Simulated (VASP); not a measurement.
# TaSiAs (P4/nmm) in VASP: further runs

The runs below take TaSiAs through relaxation of cell and atoms, with PBEsol.

All numbers are computed with VASP 6.6.1; they aren't measurements. Logs are shortened: lines on timing, memory, paths and dates and some standing lists are left out, and cuts for length are marked.

## (1) The crystal as given

It takes space group P4/nmm (No. 129, tetragonal). Conventional cell: a = 3.499 Å, b = 3.499 Å, c = 7.857 Å, α = 90.00°, β = 90.00°, γ = 90.00°. Ta (site symmetry 4mm) has 4 Si at 2.67 Å and 5 As at 2.69 to 2.77 Å as nearest neighbours. As (site symmetry 4mm) has 5 Ta at 2.69 to 2.77 Å and 4 As at 3.01 Å as nearest neighbours. Si (site symmetry -4m2) has 4 Si at 2.47 Å and 4 Ta at 2.67 Å as nearest neighbours.

## (2) Relaxation of cell and atoms, PBEsol, target pressure 10 GPa, at which the enthalpy is minimised

File INCAR:

```
SYSTEM = TaSiAs
PREC = Accurate
ENCUT = 600
EDIFF = 1E-6
ISMEAR = -1
SIGMA = 0.05
LREAL = .FALSE.
LASPH = .TRUE.
NELM = 60
ALGO = Normal
ISIF = 3
LWAVE = .FALSE.
LCHARG = .FALSE.
GGA = PS
IBRION = 2
NSW = 40
EDIFFG = -0.005
PSTRESS = 100
```

File KPOINTS:

```
Automatic mesh
0
G
  6 6 3
  0 0 0
```

File POSCAR:

```
TaSiAs
1.0
    3.4990000000      0.0000000000      0.0000000000
    0.0000000000      3.4990000000      0.0000000000
    0.0000000000      0.0000000000      7.8570000000
Ta As Si
2 2 2
Direct
    0.0000000000      0.5000000000      0.7440000000
    0.5000000000      0.0000000000      0.2560000000
    0.0000000000      0.5000000000      0.3910000000
    0.5000000000      0.0000000000      0.6090000000
    0.5000000000      0.5000000000      0.0000000000
    0.0000000000      0.0000000000      0.0000000000
```

Potentials or basis: VASP PAW PBE potentials, release 64 (Ta_pv, As, Si).

On the command line:

```console
$ cat potpaw_PBE.64/Ta_pv/POTCAR potpaw_PBE.64/As/POTCAR potpaw_PBE.64/Si/POTCAR > POTCAR
$ mpirun -np 1 vasp_std > vasp.out
```

OUTCAR:

```text
SYSTEM = TaSiAs
   PREC = Accurate
   ENCUT = 600
   EDIFF = 1E-6
   ISMEAR = -1
   LREAL = .FALSE.
   LASPH = .TRUE.
   NELM = 60
   ISIF = 3
   GGA = PS
   IBRION = 2
   NSW = 40
   EDIFFG = -0.005
   PSTRESS = 100

 ion  position               nearest neighbor table
   1  0.000  0.500  0.744-   5 2.67   6 2.67   6 2.67   5 2.67   4 2.69   4 2.69   4 2.69   4 2.69
                             3 2.77
   2  0.500  0.000  0.256-   5 2.67   6 2.67   5 2.67   6 2.67   3 2.69   3 2.69   3 2.69   3 2.69
                             4 2.77
   3  0.000  0.500  0.391-   2 2.69   2 2.69   2 2.69   2 2.69   1 2.77
   4  0.500  0.000  0.609-   1 2.69   1 2.69   1 2.69   1 2.69   2 2.77
   5  0.500  0.500  0.000-   6 2.47   6 2.47   6 2.47   6 2.47   2 2.67   1 2.67   1 2.67   2 2.67

   6  0.000  0.000  0.000-   5 2.47   5 2.47   5 2.47   5 2.47   2 2.67   2 2.67   1 2.67   1 2.67

  LATTYP: Found a simple tetragonal cell.
 ALAT       =     3.4990000000
 C/A-ratio  =     2.2454987139

  Lattice vectors:

 A1 = (   3.4990000000,   0.0000000000,   0.0000000000)
 A2 = (   0.0000000000,   3.4990000000,   0.0000000000)
 A3 = (   0.0000000000,   0.0000000000,   7.8570000000)

Analysis of symmetry for initial positions (statically):
=====================================================================
 Subroutine PRICEL returns:
 Original cell was already a primitive cell.

 Routine SETGRP: Setting up the symmetry group for a
 simple tetragonal supercell.

 Subroutine GETGRP returns: Found 16 space group operations
 (whereof  8 operations were pure point group operations)
 out of a pool of 16 trial point group operations.

The static configuration has the point symmetry D_2d.
 The point group associated with its full space group is D_4h.

Analysis of symmetry for dynamics (positions and initial velocities):
=====================================================================
 Subroutine PRICEL returns:
 Original cell was already a primitive cell.

 Routine SETGRP: Setting up the symmetry group for a
 simple tetragonal supercell.

 Subroutine GETGRP returns: Found 16 space group operations
 (whereof  8 operations were pure point group operations)
 out of a pool of 16 trial point group operations.

The dynamic configuration has the point symmetry D_2d.
 The point group associated with its full space group is D_4h.

 Subroutine INISYM returns: Found 16 space group operations
 (whereof  8 operations are pure point group operations),
 and found     1 'primitive' translations

----------------------------------------------------------------------------------------

                                     Primitive cell

  volume of cell :      96.1933

  direct lattice vectors                    reciprocal lattice vectors
     3.499000000  0.000000000  0.000000000     0.285795942  0.000000000  0.000000000
     0.000000000  3.499000000  0.000000000     0.000000000  0.285795942  0.000000000
     0.000000000  0.000000000  7.857000000     0.000000000  0.000000000  0.127275041

  length of vectors
     3.499000000  3.499000000  7.857000000     0.285795942  0.285795942  0.127275041

  position of ions in fractional coordinates (direct lattice)
     0.000000000  0.500000000  0.744000000
     0.500000000  0.000000000  0.256000000
     0.000000000  0.500000000  0.391000000
     0.500000000  0.000000000  0.609000000
     0.500000000  0.500000000  0.000000000
     0.000000000  0.000000000  0.000000000

  ion indices of the primitive-cell ions
   primitive index   ion index
                 1           1
                 2           2
                 3           3
                 4           4
                 5           5
                 6           6

----------------------------------------------------------------------------------------

 KPOINTS: Automatic mesh

Automatic generation of k-mesh.
 Grid dimensions read from file:
 generate k-points for:    6    6    3

 Generating k-lattice:

  Cartesian coordinates                     Fractional coordinates (reciprocal lattice)
[... 46 lines left out ...]
 NGX is ok and might be reduce to    28
   NGX = 13   NGY = 13   NGZ = 31

--------------------------------------- Ionic step        1  -------------------------------------------

 number of electron      39.9999995 magnetization

 Free energy of the ion-electron system (eV)
  ---------------------------------------------------
  ext. energy  EPLUGINS =         0.00000000
  ---------------------------------------------------
  free energy    TOTEN  =       -50.36574457 eV

  energy without entropy =      -50.35866244  energy(sigma->0) =      -50.36220350

------------------------ aborting loop because EDIFF is reached ----------------------------------------

  FORCE on cell =-STRESS in cart. coord.  units (eV):
  Direction    XX          YY          ZZ          XY          YZ          ZX
  --------------------------------------------------------------------------------------
  -------------------------------------------------------------------------------------
  Total       -1.2961056     -1.2961056     -1.1955108      0.0000000      0.0000000      0.0000000
  in kB      -21.5876976    -21.5876976    -19.9122092      0.0000000      0.0000000      0.0000000
  external PRESSURE =    -121.0292014 kB  Pullay stress =     100.0000000 kB
[... 27 lines left out ...]
  enthalpy is  TOTEN    =       -44.3618361984 eV   P V=        6.0039083724

--------------------------------------- Ionic step        2  -------------------------------------------

 number of electron      40.0000000 magnetization

 E-fermi :  10.1904     XC(G=0): -12.7437

 val. band max:       10.1250935132   @ k =   0.1667   0.0000   0.3333
 cond. band min:      10.3049184553   @ k =   0.1667   0.0000   0.0000
 fundamental gap:      0.1798249421
 Fermi energy:        10.1904270088

 k-point     1 :       0.0000    0.0000    0.0000
  band No.  band energies     occupation
      1     -24.1696      2.00000
      2     -24.1038      2.00000
      3     -24.0120      2.00000
      4     -24.0120      2.00000
      5     -24.0055      2.00000
      6     -24.0055      2.00000
[... 604 lines left out ...]
  FREE ENERGIE OF THE ION-ELECTRON SYSTEM (eV)
  ---------------------------------------------------
  free  energy   TOTEN  =       -50.2488831323 eV

  energy  without entropy=      -50.2429750169  energy(sigma->0) =      -50.24592907

  enthalpy is  TOTEN    =       -44.5938143645 eV   P V=        5.6550687678

[... ionic steps 4 to 10 ...]

--------------------------------------- Ionic step       11  -------------------------------------------

 number of electron      40.0000003 magnetization

------------------------ aborting loop because EDIFF is reached ----------------------------------------

  FORCE on cell =-STRESS in cart. coord.  units (eV):
  Direction    XX          YY          ZZ          XY          YZ          ZX
  --------------------------------------------------------------------------------------
  -------------------------------------------------------------------------------------
  Total        5.6289557      5.6289557      5.6764171      0.0000000      0.0000000     -0.0000000
  in kB       99.8181480     99.8181480    100.6597803      0.0000000      0.0000000     -0.0000000
  external PRESSURE =       0.0986921 kB  Pullay stress =     100.0000000 kB
[... 69 lines left out ...]
  enthalpy is  TOTEN    =       -44.5957925478 eV   P V=        5.6393284311

--------------------------------------- Ionic step       13  -------------------------------------------

 number of electron      40.0000003 magnetization

 Free energy of the ion-electron system (eV)
  ---------------------------------------------------
  ext. energy  EPLUGINS =         0.00000000
  ---------------------------------------------------
  free energy    TOTEN  =       -50.23486988 eV

  energy without entropy =      -50.22886185  energy(sigma->0) =      -50.23186586

 E-fermi :   8.7813     XC(G=0): -12.1798

 val. band max:        8.7510546865   @ k =   0.1667   0.0000   0.0000
 cond. band min:       8.9584861847   @ k =   0.1667   0.0000   0.0000
 fundamental gap:      0.2074314981
 Fermi energy:         8.7813253795

 k-point     1 :       0.0000    0.0000    0.0000
  band No.  band energies     occupation
      1     -25.8003      2.00000
      2     -25.7670      2.00000
      3     -25.7430      2.00000
      4     -25.7430      2.00000
      5     -25.7397      2.00000
      6     -25.7397      2.00000
[... 562 lines left out ...]
  FREE ENERGIE OF THE ION-ELECTRON SYSTEM (eV)
  ---------------------------------------------------
  free  energy   TOTEN  =       -50.2348698773 eV

  energy  without entropy=      -50.2288618465  energy(sigma->0) =      -50.23186586

  enthalpy is  TOTEN    =       -44.5958042393 eV   P V=        5.6390656381

 reached required accuracy - stopping structural energy minimisation
```

Run time: 2.6 min. Hardware: 1 thread of Intel Xeon 6975P-C (Granite Rapids), shared host; peak memory 0.26 GiB.

Results:

```yaml
Free_energy: -50.2349 eV
Relaxed_volume: 15.06 Å³/atom
Relaxed_cell: a = 3.421 Å, b = 3.421 Å, c = 7.722 Å, α = 90.00°, β = 90.00°, γ = 90.00°
Space_group_after_relaxing_to_0.05_Å: P4/nmm (No. 129)
Energy_change_on_relaxing_the_enthalpy_is_what_falls: +21.8 meV/atom
Ionic_steps: 13
Pressure_after_relaxing: 10.0 GPa
Band_gap_on_the_k_mesh: none (metal or under the smearing width)
```

Step by step:
```tsv
step	energy change (eV)	largest force (eV/Å)	pressure (GPa)	volume (Å³)
1	0.0000	0.1994	-2.10	96.19
2	1.7073	0.3764	43.11	80.30
3	0.1169	0.0453	9.46	90.60
4	0.1286	0.0506	9.93	90.41
5	0.1357	0.0538	10.21	90.30
6	0.1365	0.0603	10.23	90.26
7	0.1364	0.0598	10.23	90.26
8	0.1215	0.0111	9.64	90.50
9	0.1276	0.0288	9.87	90.40
10	0.1318	0.0180	10.04	90.33
11	0.1307	0.0115	10.01	90.35
12	0.1306	0.0110	10.01	90.35
13	0.1309	0.0018	10.00	90.35
```

Final structure:
```
CELL_PARAMETERS angstrom
3.42064 0.00000 0.00000
0.00000 3.42064 0.00000
0.00000 0.00000 7.72152
ATOMIC_POSITIONS crystal
Ta 0.00000 0.50000 0.74472
Ta 0.50000 0.00000 0.25528
As 0.00000 0.50000 0.39151
As 0.50000 0.00000 0.60849
Si 0.50000 0.50000 0.00000
Si 0.00000 0.00000 0.00000
```

Levels at points of the mesh, in eV from the Fermi level:
```tsv
k point	band 18	band 19	band 20	band 21	band 22	band 23
(0.00, 0.00, 0.00)	-1.24	-0.47	-0.47	0.54	1.19	1.46
(0.50, 0.00, 0.00)	-2.38	-1.40	-1.40	1.48	1.48	2.87
(0.50, 0.50, 0.00)	-3.19	-2.51	-2.51	3.09	3.09	3.29
```

Caveat: the cell is relaxed towards a set pressure, so the enthalpy falls and the energy may rise; the PAW data sets were made with another functional, which shifts forces and pressure a little. Spin-orbit coupling is left out, which matters for the levels of Ta.

## (3) Relaxation of cell and atoms, PBEsol, target pressure 20 GPa, at which the enthalpy is minimised

INCAR: that of step 2 with these lines changed.

```diff
@@ -17,2 +17,2 @@
 EDIFFG = -0.005
-PSTRESS = 100
+PSTRESS = 200
```

KPOINTS is that of step 2.

POSCAR is that of step 2.

Potentials or basis: VASP PAW PBE potentials, release 64 (Ta_pv, As, Si).

On the command line:

```console
$ cat potpaw_PBE.64/Ta_pv/POTCAR potpaw_PBE.64/As/POTCAR potpaw_PBE.64/Si/POTCAR > POTCAR
$ mpirun -np 1 vasp_std > vasp.out
```

Wall time 2.7 min (1 thread of Intel Xeon 6975P-C (Granite Rapids), shared host); peak memory 0.26 GiB.

It converged, with:

```yaml
Free_energy: -49.8909 eV
Relaxed_volume: 14.44 Å³/atom
Relaxed_cell: a = 3.370 Å, b = 3.370 Å, c = 7.629 Å, α = 90.00°, β = 90.00°, γ = 90.00°
Space_group_after_relaxing_to_0.05_Å: P4/nmm (No. 129)
Energy_change_on_relaxing_the_enthalpy_is_what_falls: +79.1 meV/atom
Ionic_steps: 14
Pressure_after_relaxing: 20.0 GPa
Band_gap_on_the_k_mesh: none (metal or under the smearing width)
```

Step by step:
| step | energy change (eV) | largest force (eV/Å) | pressure (GPa) | volume (Å³) |
| --- | --- | --- | --- | --- |
| 1 | 0.0000 | 0.1994 | -2.10 | 96.19 |
| 2 | 7.2036 | 0.6560 | 115.34 | 68.57 |
| 3 | 0.3807 | 0.1173 | 17.72 | 87.47 |
| 4 | 0.4505 | 0.1341 | 19.49 | 86.86 |
| 5 | 0.4727 | 0.1392 | 20.02 | 86.68 |
| 6 | 0.4766 | 0.1251 | 20.05 | 86.62 |
| 7 | 0.4760 | 0.1265 | 20.05 | 86.63 |
| 8 | 0.4710 | 0.0243 | 19.91 | 86.66 |
| 9 | 0.4712 | 0.0209 | 19.91 | 86.66 |
| 10 | 0.4818 | 0.0036 | 20.15 | 86.57 |
| 11 | 0.4771 | 0.0115 | 20.06 | 86.61 |
| 12 | 0.4765 | 0.0126 | 20.05 | 86.62 |
| 13 | 0.4740 | 0.0076 | 19.98 | 86.63 |
| 14 | 0.4749 | 0.0005 | 19.99 | 86.63 |

Final structure:
```cif
data_structure
_symmetry_space_group_name_H-M 'P 1'
_symmetry_Int_Tables_number 1
_cell_length_a 3.3697
_cell_length_b 3.3697
_cell_length_c 7.6290
_cell_angle_alpha 90.000
_cell_angle_beta 90.000
_cell_angle_gamma 90.000
_cell_volume 86.63
loop_
_atom_site_label
_atom_site_type_symbol
_atom_site_fract_x
_atom_site_fract_y
_atom_site_fract_z
_atom_site_occupancy
Ta1 Ta 0.00000 0.50000 0.74446 1
Ta2 Ta 0.50000 0.00000 0.25554 1
As1 As 0.00000 0.50000 0.39248 1
As2 As 0.50000 0.00000 0.60752 1
Si1 Si 0.50000 0.50000 0.00000 1
Si2 Si 0.00000 0.00000 0.00000 1
```

Levels at points of the mesh, in eV from the Fermi level:
| k point | band 16 | band 17 | band 18 | band 19 | band 20 | band 21 | band 22 | band 23 | band 24 |
| --- | --- | --- | --- | --- | --- | --- | --- | --- | --- |
| (0.00, 0.00, 0.00) | -2.41 | -2.41 | -1.37 | -0.48 | -0.48 | 0.67 | 1.28 | 1.58 | 1.78 |
| (0.50, 0.00, 0.00) | -2.87 | -2.45 | -2.45 | -1.43 | -1.43 | 1.61 | 1.61 | 3.01 | 3.01 |
| (0.50, 0.50, 0.00) | -4.52 | -3.33 | -3.33 | -2.47 | -2.47 | 3.32 | 3.32 | 3.54 | 3.54 |

Caveat: the cell is relaxed towards a set pressure, so the enthalpy falls and the energy may rise; the PAW data sets were made with another functional, which shifts forces and pressure a little. Spin-orbit coupling is left out, which matters for the levels of Ta.

## (4) Relaxation of cell and atoms, PBEsol, target pressure 30 GPa, at which the enthalpy is minimised

INCAR: that of step 3 with these lines changed.

```diff
@@ -17,2 +17,2 @@
 EDIFFG = -0.005
-PSTRESS = 200
+PSTRESS = 300
```

KPOINTS is that of step 3.

POSCAR is that of step 3.

On the command line:

```console
$ cat potpaw_PBE.64/Ta_pv/POTCAR potpaw_PBE.64/As/POTCAR potpaw_PBE.64/Si/POTCAR > POTCAR
$ mpirun -np 1 vasp_std > vasp.out
```

Wall time 3.4 min (1 thread of Intel Xeon 6975P-C (Granite Rapids), shared host); peak memory 0.26 GiB.

Results (log left out):

* Free energy: -49.4142 eV
* Relaxed volume: 13.93 Å³/atom
* Relaxed cell: a = 3.327 Å, b = 3.327 Å, c = 7.551 Å, α = 90.00°, β = 90.00°, γ = 90.00°
* Space group after relaxing (to 0.05 Å): P4/nmm (No. 129)
* Energy change on relaxing (the enthalpy is what falls): +158.6 meV/atom
* Ionic steps: 14
* Pressure after relaxing: 30.0 GPa
* Band gap on the k mesh: none (metal or under the smearing width)

The path:
| step | energy change (eV) | largest force (eV/Å) | pressure (GPa) | volume (Å³) |
| --- | --- | --- | --- | --- |
| 1 | 0.0000 | 0.1994 | -2.10 | 96.19 |
| 2 | 18.5890 | 1.1915 | 246.48 | 58.04 |
| 3 | 0.6764 | 0.1687 | 24.60 | 85.22 |
| 4 | 0.8542 | 0.1987 | 28.23 | 84.14 |
| 5 | 0.9461 | 0.2130 | 30.00 | 83.63 |
| 6 | 0.9542 | 0.1826 | 30.05 | 83.55 |
| 7 | 0.9525 | 0.1858 | 30.05 | 83.56 |
| 8 | 0.9470 | 0.0407 | 29.90 | 83.58 |
| 9 | 0.9474 | 0.0250 | 29.91 | 83.58 |
| 10 | 0.9611 | 0.0020 | 30.16 | 83.50 |
| 11 | 0.9551 | 0.0106 | 30.07 | 83.54 |
| 12 | 0.9546 | 0.0119 | 30.06 | 83.54 |
| 13 | 0.9493 | 0.0103 | 29.96 | 83.57 |
| 14 | 0.9516 | 0.0004 | 29.99 | 83.55 |

Final structure:
```
Ta As Si
1.0
     3.32653    0.00000    0.00000
     0.00000    3.32653    0.00000
     0.00000    0.00000    7.55069
Ta As Si
2 2 2
Direct
  0.00000 0.50000 0.74434
  0.50000 0.00000 0.25566
  0.00000 0.50000 0.39321
  0.50000 0.00000 0.60679
  0.50000 0.50000 0.00000
  0.00000 0.00000 0.00000
```

Levels at points of the mesh, in eV from the Fermi level:
| k point | band 17 | band 18 | band 19 | band 20 | band 21 | band 22 | band 23 | band 24 |
| --- | --- | --- | --- | --- | --- | --- | --- | --- |
| (0.00, 0.00, 0.00) | -2.45 | -1.49 | -0.49 | -0.49 | 0.78 | 1.36 | 1.67 | 1.94 |
| (0.50, 0.00, 0.00) | -2.53 | -2.53 | -1.47 | -1.47 | 1.71 | 1.71 | 3.13 | 3.13 |
| (0.50, 0.50, 0.00) | -3.46 | -3.46 | -2.44 | -2.44 | 3.51 | 3.51 | 3.75 | 3.75 |

Caveat: the cell is relaxed towards a set pressure, so the enthalpy falls and the energy may rise; the PAW data sets were made with another functional, which shifts forces and pressure a little.

## (5) Relaxation of cell and atoms, PBEsol

INCAR: that of step 4 with these lines changed.

```diff
@@ -17,2 +17,2 @@
 EDIFFG = -0.005
-PSTRESS = 300
+PSTRESS = 0
```

KPOINTS is that of step 4.

POSCAR is that of step 4.

On the command line:

```console
$ cat potpaw_PBE.64/Ta_pv/POTCAR potpaw_PBE.64/As/POTCAR potpaw_PBE.64/Si/POTCAR > POTCAR
$ mpirun -np 1 vasp_std > vasp.out
```

It took 1.8 min on 1 thread of Intel Xeon 6975P-C (Granite Rapids), shared host; peak memory 0.26 GiB.

Results (log left out):

| Item | Value |
| --- | --- |
| Free energy | -50.3757 eV |
| Relaxed volume | 15.85 Å³/atom |
| Relaxed cell | a = 3.483 Å, b = 3.483 Å, c = 7.836 Å, α = 90.00°, β = 90.00°, γ = 90.00° |
| Space group after relaxing (to 0.05 Å) | P4/nmm (No. 129) |
| Energy gained by relaxing | 1.7 meV/atom |
| Ionic steps | 8 |
| Pressure after relaxing | 0.0 GPa |
| Band gap on the k mesh | none (metal or under the smearing width) |

The path:
```csv
step,energy change (eV),largest force (eV/Å),pressure (GPa),volume (Å³)
1,0.0000,0.1994,-2.10,96.19
2,0.0094,0.0621,3.52,93.29
3,-0.0091,0.0975,0.14,94.98
4,-0.0099,0.0212,0.03,95.05
5,-0.0099,0.0143,0.01,95.07
6,-0.0099,0.0152,0.00,95.07
7,-0.0099,0.0067,0.01,95.07
8,-0.0099,0.0015,0.00,95.08
```

Final structure:
```
CELL_PARAMETERS angstrom
3.48319 0.00000 0.00000
0.00000 3.48319 0.00000
0.00000 0.00000 7.83646
ATOMIC_POSITIONS crystal
Ta 0.00000 0.50000 0.74518
Ta 0.50000 0.00000 0.25482
As 0.00000 0.50000 0.39024
As 0.50000 0.00000 0.60976
Si 0.50000 0.50000 0.00000
Si 0.00000 0.00000 0.00000
```

Levels at points of the mesh, in eV from the Fermi level:
```csv
k point,band 16,band 17,band 18,band 19,band 20,band 21,band 22,band 23,band 24
"(0.00, 0.00, 0.00)",-2.29,-2.29,-1.10,-0.47,-0.47,0.42,1.09,1.34,1.36
"(0.50, 0.00, 0.00)",-2.68,-2.27,-2.27,-1.34,-1.34,1.34,1.34,2.70,2.70
"(0.50, 0.50, 0.00)",-4.11,-3.02,-3.02,-2.53,-2.53,2.84,2.84,3.00,3.00
```

Caveat: the PAW data sets were made with another functional, which shifts forces and pressure a little. The run has no spin-orbit coupling, so splittings on Ta are missing.

## (6) Summary

| cell | target pressure | gap on the mesh (eV) | pressure (GPa) |
| --- | --- | --- | --- |
| relaxed to 10 GPa | 10 GPa | none | 10.0 |
| relaxed to 20 GPa | 20 GPa | none | 20.0 |
| relaxed to 30 GPa | 30 GPa | none | 30.0 |
| relaxed | - | none | 0.0 |

Alike in all rows: task relaxation of cell and atoms; level PBEsol; potentials or basis VASP PAW PBE potentials, release 64 (Ta_pv, As, Si); no spin polarisation; k mesh 6 × 6 × 3; cutoff (eV) 600; smearing fermi-dirac 0.05 eV.

Caveats: the PAW data sets were made with another functional, which shifts forces and pressure a little; the cell is relaxed towards a set pressure, so the enthalpy falls and the energy may rise (some runs).

Absolute energies hang on the potentials; compare differences alone.
